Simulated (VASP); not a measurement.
# Nb2SnC (P6_3/mmc) in VASP: single point with r2SCAN

Aim: the single point of Nb2SnC with r2SCAN.

Program: VASP 6.6.1. These are calculated values, not measurements. Logs are shortened: lines on timing, memory, paths and dates and some standing lists are left out, and cuts for length are marked.

## 1. The cell of the first run

The structure is hexagonal, space group P6_3/mmc (No. 194). Conventional cell: a = 3.150 Å, b = 3.150 Å, c = 13.482 Å, α = 90.00°, β = 90.00°, γ = 120.00°. Within 3.0 Å of Nb (site symmetry 3m) lie 3 C at 2.15 Å and 3 Sn at 2.87 Å and 3 Nb at 2.94 Å. Sn (site symmetry -6m2) has 6 Nb at 2.87 Å and 6 Sn at 3.15 Å and 6 C at 3.83 Å within 3.9 Å. C (site symmetry -3m) has 6 Nb at 2.15 Å within 2.9 Å.

## 2. Single point, r2SCAN (14.48 Å³/atom)

POSCAR

```
Nb2SnC
1.0
    3.1498226799      0.0000000000      0.0000000000
   -1.5749113399      2.7278264582      0.0000000000
    0.0000000000      0.0000000000     13.4818977675
Nb Sn C
4 2 2
Direct
    0.3333333333      0.6666666667      0.0857033855
    0.3333333333      0.6666666667      0.4142966145
    0.6666666667      0.3333333333      0.5857033855
    0.6666666667      0.3333333333      0.9142966145
    0.3333333333      0.6666666667      0.7500000000
    0.6666666667      0.3333333333      0.2500000000
    0.0000000000      0.0000000000      0.0000000000
    0.0000000000      0.0000000000      0.5000000000
```

INCAR.step1

```
SYSTEM = Nb2SnC
ALGO = Normal
EDIFF = 1E-4
ENCUT = 520
GGA = PE
ISMEAR = 0
LASPH = .True.
LCHARG = .False.
LREAL = .False.
LWAVE = .True.
NBANDS = 54
NELM = 80
PREC = Accurate
SIGMA = 0.1
```

INCAR.step2

```
SYSTEM = Nb2SnC
ALGO = Normal
EDIFF = 1E-6
ENCUT = 520
ISIF = 2
ISMEAR = 0
ISTART = 1
LASPH = .True.
LCHARG = .False.
LMIXTAU = .True.
LREAL = .False.
LWAVE = .False.
METAGGA = R2SCAN
NBANDS = 54
NELM = 80
PREC = Accurate
SIGMA = 0.1
```

KPOINTS

```
k-points
0
Gamma
  12 12 4
  0 0 0
```

Potentials or basis: VASP PAW PBE potentials, release 64 (Nb_sv, Sn_d, C).

Started as:

```console
> cat potpaw_PBE.64/Nb_sv/POTCAR potpaw_PBE.64/Sn_d/POTCAR potpaw_PBE.64/C/POTCAR > POTCAR
> cp INCAR.step1 INCAR
> mpirun -np 1 vasp_std > vasp.out
> cp INCAR.step2 INCAR
> mpirun -np 1 vasp_std > vasp.out
```

OUTCAR:

```text
SYSTEM = Nb2SnC
   EDIFF = 1E-6
   ENCUT = 520
   ISIF = 2
   ISMEAR = 0
   ISTART = 1
   LASPH = .True.
   LREAL = .False.
   METAGGA = R2SCAN
   NELM = 80
   PREC = Accurate

 ion  position               nearest neighbor table
   1  0.333  0.667  0.086-   7 2.15   7 2.15   7 2.15   6 2.87   6 2.87   6 2.87   4 2.94   4 2.94
                             4 2.94
   2  0.333  0.667  0.414-   8 2.15   8 2.15   8 2.15   6 2.87   6 2.87   6 2.87   3 2.94   3 2.94
                             3 2.94
   3  0.667  0.333  0.586-   8 2.15   8 2.15   8 2.15   5 2.87   5 2.87   5 2.87   2 2.94   2 2.94
                             2 2.94
   4  0.667  0.333  0.914-   7 2.15   7 2.15   7 2.15   5 2.87   5 2.87   5 2.87   1 2.94   1 2.94
                             1 2.94
   5  0.333  0.667  0.750-   3 2.87   4 2.87   3 2.87   4 2.87   3 2.87   4 2.87
   6  0.667  0.333  0.250-   1 2.87   2 2.87   1 2.87   2 2.87   1 2.87   2 2.87
   7  0.000  0.000  0.000-   1 2.15   4 2.15   1 2.15   4 2.15   4 2.15   1 2.15
   8  0.000  0.000  0.500-   2 2.15   3 2.15   2 2.15   3 2.15   3 2.15   2 2.15

  LATTYP: Found a hexagonal cell.
 ALAT       =     3.1498226799
 C/A-ratio  =     4.2802084871

  Lattice vectors:

 A1 = (   3.1498226799,   0.0000000000,   0.0000000000)
 A2 = (  -1.5749113399,   2.7278264582,   0.0000000000)
 A3 = (   0.0000000000,   0.0000000000,  13.4818977675)

Analysis of symmetry for initial positions (statically):
=====================================================================
 Subroutine PRICEL returns:
 Original cell was already a primitive cell.

 Routine SETGRP: Setting up the symmetry group for a
 hexagonal supercell.

 Subroutine GETGRP returns: Found 24 space group operations
 (whereof 12 operations were pure point group operations)
 out of a pool of 24 trial point group operations.

The static configuration has the point symmetry D_3d.
 The point group associated with its full space group is D_6h.

Analysis of symmetry for dynamics (positions and initial velocities):
=====================================================================
 Subroutine PRICEL returns:
 Original cell was already a primitive cell.

 Routine SETGRP: Setting up the symmetry group for a
 hexagonal supercell.

 Subroutine GETGRP returns: Found 24 space group operations
 (whereof 12 operations were pure point group operations)
 out of a pool of 24 trial point group operations.

The dynamic configuration has the point symmetry D_3d.
 The point group associated with its full space group is D_6h.

 Subroutine INISYM returns: Found 24 space group operations
 (whereof 12 operations are pure point group operations),
 and found     1 'primitive' translations

----------------------------------------------------------------------------------------

                                     Primitive cell

  volume of cell :     115.8388

  direct lattice vectors                    reciprocal lattice vectors
     3.149822680  0.000000000  0.000000000     0.317478189  0.183296118  0.000000000
    -1.574911340  2.727826458  0.000000000     0.000000000  0.366592236  0.000000000
     0.000000000  0.000000000 13.481897767     0.000000000  0.000000000  0.074173534

  length of vectors
     3.149822680  3.149822680 13.481897767     0.366592236  0.366592236  0.074173534

  position of ions in fractional coordinates (direct lattice)
     0.333333333  0.666666667  0.085703385
     0.333333333  0.666666667  0.414296615
     0.666666667  0.333333333  0.585703385
     0.666666667  0.333333333  0.914296615
     0.333333333  0.666666667  0.750000000
     0.666666667  0.333333333  0.250000000
     0.000000000  0.000000000  0.000000000
     0.000000000  0.000000000  0.500000000

  ion indices of the primitive-cell ions
   primitive index   ion index
                 1           1
                 2           2
                 3           3
                 4           4
                 5           5
                 6           6
                 7           7
                 8           8

----------------------------------------------------------------------------------------

 KPOINTS: k-points

Automatic generation of k-mesh.
 Grid dimensions read from file:
 generate k-points for:   12   12    4

 Generating k-lattice:

  Cartesian coordinates                     Fractional coordinates (reciprocal lattice)
     0.026456516  0.015274676  0.000000000     0.083333333  0.000000000  0.000000000
     0.000000000  0.030549353  0.000000000     0.000000000  0.083333333  0.000000000
     0.000000000  0.000000000  0.018543383     0.000000000  0.000000000  0.250000000

  Length of vectors
     0.030549353  0.030549353  0.018543383

  Shift w.r.t. Gamma in fractional coordinates (k-lattice)
     0.000000000  0.000000000  0.000000000

 Subroutine IBZKPT returns following result:
 ===========================================

 Found     57 irreducible k-points:

 Following reciprocal coordinates:
            Coordinates               Weight
  0.000000  0.000000  0.000000      1.000000
  0.083333  0.000000  0.000000      6.000000
  0.166667  0.000000  0.000000      6.000000
  0.250000  0.000000  0.000000      6.000000
  0.333333  0.000000  0.000000      6.000000
  0.416667  0.000000  0.000000      6.000000
[... 16 lines left out ...]
  0.250000  0.000000  0.250000     12.000000
  0.333333  0.000000  0.250000     12.000000
 [... further k-points ...]
   k-points           NKPTS =     57   k-points in BZ     NKDIM =     57   number of bands    NBANDS=     54
   number of dos      NEDOS =    301   number of ions     NIONS =      8
   total plane-waves  NPLWV =  57600
   dimension x,y,z NGX =    24 NGY =   24 NGZ =  100
   dimension x,y,z NGXF=    48 NGYF=   48 NGZF=  200
   ions per type =               4   2   2
   NGX,Y,Z   is equivalent  to a cutoff of  12.67, 12.67, 12.33 a.u.
   NGXF,Y,Z  is equivalent  to a cutoff of  25.33, 25.33, 24.66 a.u.
 SYSTEM =  Nb2SnC
   PREC   = accura    normal or accurate (medium, high low for compatibility)
   ISTART =      1    job   : 0-new  1-cont  2-samecut
   ICHARG =      0    charge: 1-file 2-atom 10-const
   ISPIN  =      1    spin polarized calculation?
   LNONCOLLINEAR =      F non collinear calculations
   LSORBIT =      F    spin-orbit coupling
   LASPH  =      T    aspherical Exc in radial PAW
   ENCUT  =  520.0 eV  38.22 Ry    6.18 a.u.   5.86  5.86 25.07*2*pi/ulx,y,z
   NELM   =     80;   NELMIN=  2; NELMDL=  0     # of ELM steps
   EDIFF  = 0.1E-05   stopping-criterion for ELM
   LREAL  =      F    real-space projection
[... 7 lines left out ...]
   TEBEG  =    0.0;   TEEND  =   0.0 temperature during run
   PSTRESS=    0.0 pullay stress
   NELECT =      88.0000    total number of electrons
   NUPDOWN=      -1.0000    fix difference up-down
   EMIN   =  10.00;   EMAX   =-10.00  energy-range for DOS
   EFERMI =   0.00;   METHOD = LEGACY
   ISMEAR =     0;   SIGMA  =   0.10  broadening in eV -4-tet -1-fermi 0-gaus
   EFERMI_NEDOS =   21; number of points for ismear=-14 and -15
   IALGO  =     38    algorithm
   IMIX   =      4    mixing-type and parameters
     AMIX     =   0.40;   BMIX     =  1.00
     AMIX_MAG =   1.60;   BMIX_MAG =  1.00
  volume/ion in A,a.u.               =      14.48        97.71
  Fermi-wavevector in a.u.,A,eV,Ry     =   1.493772  2.822821 30.359441  2.231356
  Thomas-Fermi vector in A             =   2.606130
   LORBIT       =      0    0 simple, 1 ext, 2 COOP (PROOUT), +10 PAW based schemes
   METAGGA = R2SCAN    functional components
   LHFCALC =     F    Hartree Fock is set to
   AEXX    =    0.0000 exact exchange contribution
   IVDW    =     0    specifies the selected vdW correction
   LEPSILON=     F    determine dielectric tensor
   LRPA    =     F    only Hartree local field effects (RPA)
 non-spin polarized calculation
 Gauss-broadening in eV      SIGMA  =   0.10
  energy-cutoff  :      520.00
  volume of cell :      115.84
 maximum number of plane-waves:      3148
 NGX is ok and might be reduce to    24
   NGX = 11   NGY = 11   NGZ = 51

 number of electron      88.0000020 magnetization

 Free energy of the ion-electron system (eV)
  ---------------------------------------------------
  ext. energy  EPLUGINS =         0.00000000
  ---------------------------------------------------
  free energy    TOTEN  =      -172.00908864 eV

  energy without entropy =     -171.98961494  energy(sigma->0) =     -171.99935179

 E-fermi :  12.9806     XC(G=0): -13.8275

 val. band max:       12.9660229728   @ k =   0.1667   0.0000   0.5000
 cond. band min:      12.9943964313   @ k =   0.3333   0.0833   0.0000
 fundamental gap:      0.0283734585
 Fermi energy:        12.9805702860

 k-point     1 :       0.0000    0.0000    0.0000
  band No.  band energies     occupation
      1     -44.1709      2.00000
      2     -44.1705      2.00000
      3     -44.0331      2.00000
      4     -44.0326      2.00000
      5     -20.0836      2.00000
      6     -20.0678      2.00000
[... 46 lines left out ...]
     53      16.1329      0.00000
     54      16.1706      0.00000

 k-point     2 :       0.0833    0.0000    0.0000
  band No.  band energies     occupation
      1     -44.1634      2.00000
      2     -44.1630      2.00000
      3     -44.0297      2.00000
      4     -44.0292      2.00000
      5     -20.0700      2.00000
      6     -20.0555      2.00000
[... 46 lines left out ...]
     53      16.6224      0.00000
     54      16.7591      0.00000

 k-point     3 :       0.1667    0.0000    0.0000
  band No.  band energies     occupation
      1     -44.1425      2.00000
      2     -44.1421      2.00000
      3     -44.0207      2.00000
      4     -44.0203      2.00000
      5     -20.0354      2.00000
      6     -20.0245      2.00000
[... 46 lines left out ...]
     53      16.9020      0.00000
     54      17.3438      0.00000
[... 1084 lines left out ...]
 k-point    23 :       0.2500    0.0000    0.2500
  band No.  band energies     occupation
      1     -44.1126      2.00000
      2     -44.1124      2.00000
      3     -44.0096      2.00000
      4     -44.0094      2.00000
      5     -19.9998      2.00000
      6     -19.9958      2.00000
[... 46 lines left out ...]
     53      16.1512      0.00000
     54      16.4540      0.00000

 k-point    24 :       0.3333    0.0000    0.2500
  band No.  band energies     occupation
      1     -44.0805      2.00000
      2     -44.0803      2.00000
      3     -44.0007      2.00000
      4     -44.0005      2.00000
      5     -20.0051      2.00000
      6     -20.0034      2.00000
[... 46 lines left out ...]
     53      15.8162      0.00000
     54      16.0795      0.00000

 [... further k-points ...]

------------------------ aborting loop because EDIFF is reached ----------------------------------------

  FORCE on cell =-STRESS in cart. coord.  units (eV):
  Direction    XX          YY          ZZ          XY          YZ          ZX
  --------------------------------------------------------------------------------------
  -------------------------------------------------------------------------------------
  Total       14.3019464     14.3019464     14.2199265      0.0000000     -0.0000000      0.0000000
  in kB      197.8116457    197.8116457    196.6772203      0.0000000     -0.0000000      0.0000000
  external PRESSURE =     197.4335039 kB  Pullay stress =       0.0000000 kB

 VOLUME and BASIS-vectors are now :
 -----------------------------------------------------------------------------
  energy-cutoff  :      520.00
  volume of cell :      115.84
      direct lattice vectors                 reciprocal lattice vectors
     3.149822680  0.000000000  0.000000000     0.317478189  0.183296118  0.000000000
    -1.574911340  2.727826458  0.000000000     0.000000000  0.366592236  0.000000000
     0.000000000  0.000000000 13.481897767     0.000000000  0.000000000  0.074173534

 POSITION                                       TOTAL-FORCE (eV/Angst)
 -----------------------------------------------------------------------------------
     -0.00000      1.81855      1.15544        -0.000000      0.000000     -0.021207
     -0.00000      1.81855      5.58550        -0.000000      0.000000      0.021207
      1.57491      0.90928      7.89639         0.000000      0.000000     -0.021207
      1.57491      0.90928     12.32645         0.000000     -0.000000      0.021207
     -0.00000      1.81855     10.11142         0.000000     -0.000000     -0.000000
      1.57491      0.90928      3.37047        -0.000000      0.000000     -0.000000
      0.00000      0.00000      0.00000         0.000000     -0.000000     -0.000000
      0.00000      0.00000      6.74095         0.000000     -0.000000     -0.000000
 -----------------------------------------------------------------------------------
    total drift:                               -0.000001      0.000000     -0.000000

  FREE ENERGIE OF THE ION-ELECTRON SYSTEM (eV)
  ---------------------------------------------------
  free  energy   TOTEN  =      -172.0090886383 eV

  energy  without entropy=     -171.9896149364  energy(sigma->0) =     -171.99935179
```

Run time: 32 min. Hardware: 1 thread of Intel Xeon 8259CL, shared host; peak memory 0.44 GiB.

What came out:

```
Free energy            : -172.0091 eV
Pressure               : 19.7 GPa
Largest force          : 0.021 eV/Å
Band gap on the k mesh : zero (bands 44 and 45 overlap by 1.80 eV)
```

Forces on the atoms (eV/Å):
```
Nb   0.000  0.000 -0.021
Nb   0.000  0.000  0.021
Nb   0.000  0.000 -0.021
Nb   0.000  0.000  0.021
Sn   0.000  0.000  0.000
Sn   0.000  0.000  0.000
C    0.000  0.000  0.000
C    0.000  0.000  0.000
```

Levels at points of the mesh, in eV from the Fermi level:
```
           k point  band 41  band 42  band 43  band 44  band 45  band 46  band 47  band 48
(0.00, 0.00, 0.00)    -0.87    -0.85    -0.83    -0.83     0.51     0.51     0.81     0.81
(0.50, 0.00, 0.00)    -2.96    -2.82     0.48     0.94     1.69     1.72     1.87     2.14
(0.00, 0.00, 0.50)    -0.85    -0.85    -0.85    -0.85     0.65     0.65     0.65     0.65
(0.50, 0.00, 0.50)    -2.89    -2.89     0.88     0.88     1.34     1.34     2.27     2.27
```

Caveat: the cell stands under pressure; the PAW data sets were made with another functional, which shifts forces and pressure a little; spin-orbit coupling is left out, which moves the levels of the heavy elements.

The gap in the log of VASP goes by the Fermi energy; the results here count the filled bands.